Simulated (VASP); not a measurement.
# SBr: vacancies and antisites compared, part 8 of 23

Wanted: a map of the native defects of SBr, all in one supercell and at one level. The start is a cell from a database of measured crystal structures.

VASP 6.6.1, plane waves and PAW; the level of theory is named at each step.

So far. Step 8 (Relaxing the defect, 31 atoms, defect Br vacancy): The 1 first neighbours (S) lie 2.29 Å from the site in the perfect crystal and 2.26 Å on average after the relaxation (-1.3 %).

### Step 9. The defect cell, 31 atoms, defect Br vacancy

This step: PBEsol; plane waves and PAW (Br, S) (VASP 6.6.1).

This cell carries charge -1, set by NELECT and balanced by a uniform background.

File INCAR:

```
SYSTEM = S16Br15
PREC = Normal
ENCUT = 300
EDIFF = 1E-05
NELM = 120
ISMEAR = 0
SIGMA = 0.05
LREAL = Auto
ALGO = Fast
GGA = PS
NELECT = 202
LORBIT = 11
LWAVE = True
LCHARG = .FALSE.
NCORE = 8
IBRION = 2
NSW = 50
ISIF = 2
EDIFFG = -0.03
POTIM = 0.4
MAXMIX = 40
ISYM = 0
```

File POSCAR:

```
S16Br15
1.0
   13.7953304268      0.0000000000      0.0000000000
    0.0000000000      6.5588455060      4.9647445428
    0.0000000000     -6.5588455060      4.9647445428
Br S
15 16
Direct
    0.6661571000      0.2175485900      0.7768801000
    0.6661571000      0.7175485900      0.2768801000
    0.6661571000      0.7175485900      0.7768801000
    0.3338429000      0.2768801000      0.2175485900
    0.3338429000      0.2768801000      0.7175485900
    0.3338429000      0.7768801000      0.2175485900
    0.3338429000      0.7768801000      0.7175485900
    0.8338429000      0.4675485900      0.0268801000
    0.8338429000      0.4675485900      0.5268801000
    0.8338429000      0.9675485900      0.0268801000
    0.8338429000      0.9675485900      0.5268801000
    0.1661571000      0.0268801000      0.4675485900
    0.1661571000      0.0268801000      0.9675485900
    0.1661571000      0.5268801000      0.4675485900
    0.1661571000      0.5268801000      0.9675485900
    0.5461872000      0.3455701000      0.4564418800
    0.5459795500      0.3470183800      0.9580529300
    0.5459795500      0.8470183800      0.4580529300
    0.5459795500      0.8470183800      0.9580529300
    0.4540204500      0.4580529300      0.3470183800
    0.4540204500      0.4580529300      0.8470183800
    0.4540204500      0.9580529300      0.3470183800
    0.4540204500      0.9580529300      0.8470183800
    0.9540204500      0.0970183800      0.2080529300
    0.9540204500      0.0970183800      0.7080529300
    0.9540204500      0.5970183800      0.2080529300
    0.9540204500      0.5970183800      0.7080529300
    0.0459795500      0.2080529300      0.0970183800
    0.0459795500      0.2080529300      0.5970183800
    0.0459795500      0.7080529300      0.0970183800
    0.0459795500      0.7080529300      0.5970183800
```

File KPOINTS:

```
Automatic mesh
0
Gamma
1 2 2
0 0 0
```

PAW data sets: Br and S (PBE family, release 64).

The run is started by

```sh
mpirun -np 8 vasp_std
```

Log:

```text
[... set-up lines as in an earlier step ...]
 entering main loop
       N       E                     dE             d eps       ncg     rms          rms(c)
DAV:   1     0.112865270845E+04    0.11287E+04   -0.63007E+04   968   0.914E+02
DAV:   2     0.826076541264E+01   -0.11204E+04   -0.10944E+04  1262   0.216E+02
DAV:   3    -0.955402688299E+02   -0.10380E+03   -0.10205E+03  1072   0.748E+01
DAV:   4    -0.982553826909E+02   -0.27151E+01   -0.26809E+01  1224   0.129E+01
DAV:   5    -0.983249101289E+02   -0.69527E-01   -0.69428E-01  1312   0.202E+00BRMIX: very serious problems
 the old and the new charge density differ
 old charge density:   201.00000 new  202.00008
    0.509E+01
RMM:   6    -0.960375756429E+02    0.22873E+01   -0.25204E+00   968   0.297E+00    0.304E+01
RMM:   7    -0.960270656803E+02    0.10510E-01   -0.28759E+00   973   0.367E+00    0.492E+00
RMM:   8    -0.956760029550E+02    0.35106E+00   -0.39912E-01   974   0.175E+00    0.152E+00
RMM:   9    -0.956395361238E+02    0.36467E-01   -0.80831E-02  1019   0.745E-01    0.975E-01
[...]
RMM:  13    -0.956292406231E+02   -0.70582E-04   -0.50485E-04  1090   0.483E-02    0.594E-02
RMM:  14    -0.956292134656E+02    0.27158E-04   -0.15541E-04   986   0.234E-02    0.259E-02
RMM:  15    -0.956292104922E+02    0.29734E-05   -0.32429E-05   614   0.111E-02
   1 F= -.95629210E+02 E0= -.95620565E+02  d E =-.956292E+02
[... from here on, the cycles between the ionic steps are left out ...]
   2 F= -.95685116E+02 E0= -.95676878E+02  d E =-.559054E-01
   5 F= -.95725010E+02 E0= -.95717329E+02  d E =-.296642E-01
   9 F= -.95803538E+02 E0= -.95802044E+02  d E =-.785281E-01
  13 F= -.95843701E+02 E0= -.95843698E+02  d E =-.401632E-01
  17 F= -.95919577E+02 E0= -.95919577E+02  d E =-.145204E-01
  21 F= -.96028729E+02 E0= -.96028729E+02  d E =-.620533E-01
  25 F= -.96088270E+02 E0= -.96088270E+02  d E =-.133938E-01
  29 F= -.96116148E+02 E0= -.96116148E+02  d E =-.807921E-02
  33 F= -.96127043E+02 E0= -.96127043E+02  d E =-.400520E-02
  37 F= -.96147711E+02 E0= -.96147711E+02  d E =-.265853E-02
  41 F= -.96162788E+02 E0= -.96162788E+02  d E =-.308979E-02
  45 F= -.96173656E+02 E0= -.96173656E+02  d E =-.258615E-02
  49 F= -.96182848E+02 E0= -.96182848E+02  d E =-.368137E-02
  50 F= -.96181357E+02 E0= -.96181357E+02  d E =-.219106E-02
[...]
opt :   1.1695  next Energy=   -96.181545 (dE=-0.238E-02)
 writing wavefunctions
```

Elapsed: 3.1 min, on 8 MPI ranks of Intel Xeon 6975P-C (Granite Rapids), shared host; peak memory 1.1 GiB.

Parts of OUTCAR (step 9):

```text
 ion  position               nearest neighbor table
   1  0.666  0.218  0.777-  17 2.29
   2  0.666  0.718  0.277-  18 2.29
   3  0.666  0.718  0.777-  19 2.29
   4  0.334  0.277  0.218-  20 2.29
   5  0.334  0.277  0.718-  21 2.29
   6  0.334  0.777  0.218-  22 2.29
   7  0.334  0.777  0.718-  23 2.29
   8  0.834  0.468  0.027-  26 2.29
   9  0.834  0.468  0.527-  27 2.29
  10  0.834  0.968  0.027-  24 2.29
  11  0.834  0.968  0.527-  25 2.29
  12  0.166  0.027  0.468-  29 2.29
  13  0.166  0.027  0.968-  28 2.29
  14  0.166  0.527  0.468-  31 2.29
  15  0.166  0.527  0.968-  30 2.29
[...]
30  0.046  0.708  0.097-  26 1.93  15 2.29
  31  0.046  0.708  0.597-  27 1.93  14 2.29

 k-point     1 :       0.0000    0.0000    0.0000
  band No.  band energies     occupation
    ...
     97       0.5986      2.00000
     98       0.6601      2.00000
     99       0.7473      2.00000
    100       0.8226      2.00000
    101       1.3482      2.00000
    102       2.5427      0.00000
    103       2.5971      0.00000
    104       2.6705      0.00000
    105       2.6851      0.00000
    106       2.8540      0.00000
    ...

  Total        6.9586988      5.7279971      6.3360915     -0.0332662      0.1590671     -0.9086086
  in kB       12.4094408     10.2147316     11.2991457     -0.0593236      0.2836642     -1.6203207
  external PRESSURE =      11.3077727 kB  Pullay stress =       0.0000000 kB

 POSITION                                       TOTAL-FORCE (eV/Angst)
 -----------------------------------------------------------------------------------
      9.29859     -3.52486      5.10761         0.012036     -0.021335     -0.044310
      9.16162      2.90955      4.99557        -0.000445      0.033715      0.019327
      9.14370     -0.37872      7.43682         0.031485      0.002263     -0.015272
      4.45960      0.28183      2.58000        -0.028366     -0.005535      0.009750
      4.66173     -3.08355      5.13297        -0.014438      0.022328      0.007870
      4.62248      3.74082      5.24014         0.043715      0.033893      0.026519
      4.67717      0.40940      7.45360        -0.004336     -0.008347      0.007318
     11.40345      2.82633      2.25595        -0.001526      0.020063      0.007145
     11.45343     -0.36004      4.93583        -0.050697     -0.001627      0.025337
     11.48554      6.13367      4.87149        -0.007242      0.012056     -0.040838
     11.56744      2.90224      7.20419         0.005325      0.007031     -0.051460
      2.33737     -2.83145      2.41315        -0.026745     -0.004338     -0.009422
      2.22833     -6.14991      4.83519        -0.020885     -0.002940     -0.029261
      2.26243      0.42820      4.92400         0.025485     -0.017781      0.023933
[...]
-----------------------------------------------------------------------------------
    total drift:                               -0.018507     -0.004470     -0.023203

  FREE ENERGIE OF THE ION-ELECTRON SYSTEM (eV)
  ---------------------------------------------------
  free  energy   TOTEN  =       -96.1813571932 eV

  energy  without entropy=      -96.1813571932  energy(sigma->0) =      -96.18135719

[... 5 parts as in an earlier step ...]

[... 8 further parts left out ...]
[key lines of the parts left out:]
E-fermi :   1.6822
```

Step by step (22 of 50):

| step | energy less that of the first step (eV) | largest force (eV/Å) |
| --- | --- | --- |
| 1 | 0.0000 | 0.8144 |
| 3 | -0.0661 | 0.6645 |
| 6 | -0.1169 | 0.3515 |
| 8 | -0.1408 | 1.5764 |
| 10 | -0.1846 | 0.6934 |
| 13 | -0.2145 | 0.4818 |
| 15 | -0.2536 | 0.5291 |
| 17 | -0.2904 | 0.7236 |
| 20 | -0.3651 | 0.6308 |
| 22 | -0.4202 | 0.3843 |
| 24 | -0.4457 | 0.4215 |
| 27 | -0.4701 | 0.1722 |
| 29 | -0.4869 | 0.1684 |
| 31 | -0.4893 | 0.7335 |
| 34 | -0.5052 | 0.2700 |
| 36 | -0.5158 | 0.1625 |
| 38 | -0.5267 | 0.2078 |
| 41 | -0.5336 | 0.3197 |
| 43 | -0.5396 | 0.2996 |
| 45 | -0.5444 | 0.1179 |
| 48 | -0.5500 | 0.1220 |
| 50 | -0.5521 | 0.0613 |

The atoms that moved most (Å):

| atom | dx | dy | dz | length |
| --- | --- | --- | --- | --- |
| S17 | -0.057 | -0.416 | 0.260 | 0.494 |
| S20 | 0.218 | 0.081 | -0.400 | 0.463 |
| S21 | -0.007 | -0.354 | 0.289 | 0.457 |
| S22 | 0.196 | 0.349 | 0.212 | 0.453 |
| S18 | 0.117 | 0.280 | 0.256 | 0.397 |
| Br6 | 0.017 | 0.072 | 0.303 | 0.312 |
| Br5 | 0.056 | -0.193 | 0.196 | 0.281 |
| S16 | 0.029 | -0.069 | -0.243 | 0.255 |

Final coordinates:

```cif
data_structure
_symmetry_space_group_name_H-M 'P 1'
_symmetry_Int_Tables_number 1
_cell_length_a 13.7953
_cell_length_b 8.2260
_cell_length_c 8.2260
_cell_angle_alpha 105.752
_cell_angle_beta 90.000
_cell_angle_gamma 90.000
_cell_volume 898.43
loop_
_atom_site_label
_atom_site_type_symbol
_atom_site_fract_x
_atom_site_fract_y
_atom_site_fract_z
_atom_site_occupancy
Br1 Br 0.67404 0.24568 0.78310 1
Br2 Br 0.66411 0.72491 0.28130 1
Br3 Br 0.66281 0.72009 0.77783 1
Br4 Br 0.32327 0.28132 0.23835 1
Br5 Br 0.33792 0.28187 0.75201 1
Br6 Br 0.33508 0.81291 0.24256 1
Br7 Br 0.33904 0.78186 0.71944 1
Br8 Br 0.82662 0.44266 0.01174 1
Br9 Br 0.83024 0.46964 0.52453 1
Br10 Br 0.83257 0.95820 0.02302 1
Br11 Br 0.83850 0.94678 0.50429 1
Br12 Br 0.16943 0.02718 0.45888 1
Br13 Br 0.16153 0.01813 0.95578 1
Br14 Br 0.16400 0.52854 0.46325 1
Br15 Br 0.16176 0.51742 0.95516 1
S16 S 0.54830 0.31576 0.43721 1
S17 S 0.54186 0.34151 0.01598 1
S18 S 0.55447 0.89419 0.46253 1
S19 S 0.54708 0.85486 0.96338 1
S20 S 0.46981 0.42395 0.30053 1
S21 S 0.45351 0.46014 0.90311 1
S22 S 0.46823 0.00594 0.34173 1
S23 S 0.45630 0.96758 0.85113 1
S24 S 0.95162 0.09242 0.20130 1
S25 S 0.95178 0.08782 0.69145 1
S26 S 0.94847 0.57750 0.19565 1
S27 S 0.95202 0.59253 0.70697 1
S28 S 0.04221 0.20198 0.08534 1
S29 S 0.04431 0.20209 0.58339 1
S30 S 0.03966 0.69413 0.08673 1
S31 S 0.04351 0.70742 0.59983 1
```

The run used up its steps with a largest force of 0.06 eV/Å at its last finished step, so it is continued.

(Part 8 of 23 ends here.)

[Lines on the potential files, build, host, timing and source positions are cut from VASP's logs without a mark.]

[Logs are printed without paths, hosts, clocks, repeated set-up lines and the standing remarks that a program may print on its own settings, such as how far it seeks lower states.]

[Hosts, paths, dates, database ids (printed as entryN), source tags and the programs' standing remarks are cut or masked in the printed files.]

[In band tables of VASP the shares of atoms and orbitals are scaled to a sum of 1 inside the atoms' spheres.]

[Runs that stopped without an error message from VASP are left out.]
